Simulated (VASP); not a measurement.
# Ti3GeC2 under changes of volume

One of the cells (12.539 Å³/atom); the others are scaled copies at fixed shape and fractional positions:

```xyz
12
Lattice="3.1128 0.0000 0.0000 -1.5564 2.6958 0.0000 0.0000 0.0000 17.9316" Properties=species:S:1:pos:R:3 pbc="T T T"
Ge    0.0000    0.0000    4.4829
Ge    0.0000    0.0000   13.4487
Ti    0.0000    0.0000    8.9658
Ti    0.0000    0.0000    0.0000
Ti    1.5564    0.8986   11.3506
Ti    0.0000    1.7972    6.5810
Ti    0.0000    1.7972    2.3848
Ti    1.5564    0.8986   15.5468
C     1.5564    0.8986    1.2915
C     0.0000    1.7972   16.6401
C     0.0000    1.7972   10.2573
C     1.5564    0.8986    7.6743
```

The cell is a database's computed one.

* Program: VASP 6.6.1
* Functional: PBE
* Potentials or basis: VASP PAW PBE potentials, release 64 (Ge_d, Ti_sv, C)
* Cutoff: 520 eV
* k mesh: 10 × 10 × 2
* Occupations: fermi-dirac, width 0.05 eV
* Spin: no spin polarisation

```csv
volume (Å³/atom),energy over the lowest point (meV/atom),pressure (GPa),largest force (eV/Å)
11.556,34.54,15.0,0.356
11.802,?,?,?
12.047,3.83,5.3,0.066
12.539,0.00,-2.6,0.307
12.785,6.58,-6.0,0.447
13.031,18.11,-9.1,0.577
```

Task: What does the run at 11.802 Å³/atom give?

Result: Energy over the lowest point 15.47 meV/atom; pressure 9.9 GPa; largest force 0.173 eV/Å.

Worked out: A Birch-Murnaghan fit of order 3 (a polynomial in V^(-2/3)) to the other rows has its minimum at 12.37 Å³/atom with B0 = V·E''(V) = 192 GPa and B' = 4.2 at fixed shape and positions, which overstates the stiffness. It gives 15.44 meV/atom at 11.802 Å³/atom, against the run's 15.47, and -dE/dV = 9.9 GPa, against 9.9.

Energies are extrapolated to zero smearing.

Cost: 6 timed runs behind this (PBE equation of state; inputs of 12 atoms) took 5 to 5.4 min of wall time each (median 5.2 min), on one MPI rank of Intel Xeon Platinum 8488C (Sapphire Rapids). Launch command: `mpirun -np 1 vasp_std > vasp.out`. The hosts were shared, so the times are rough.
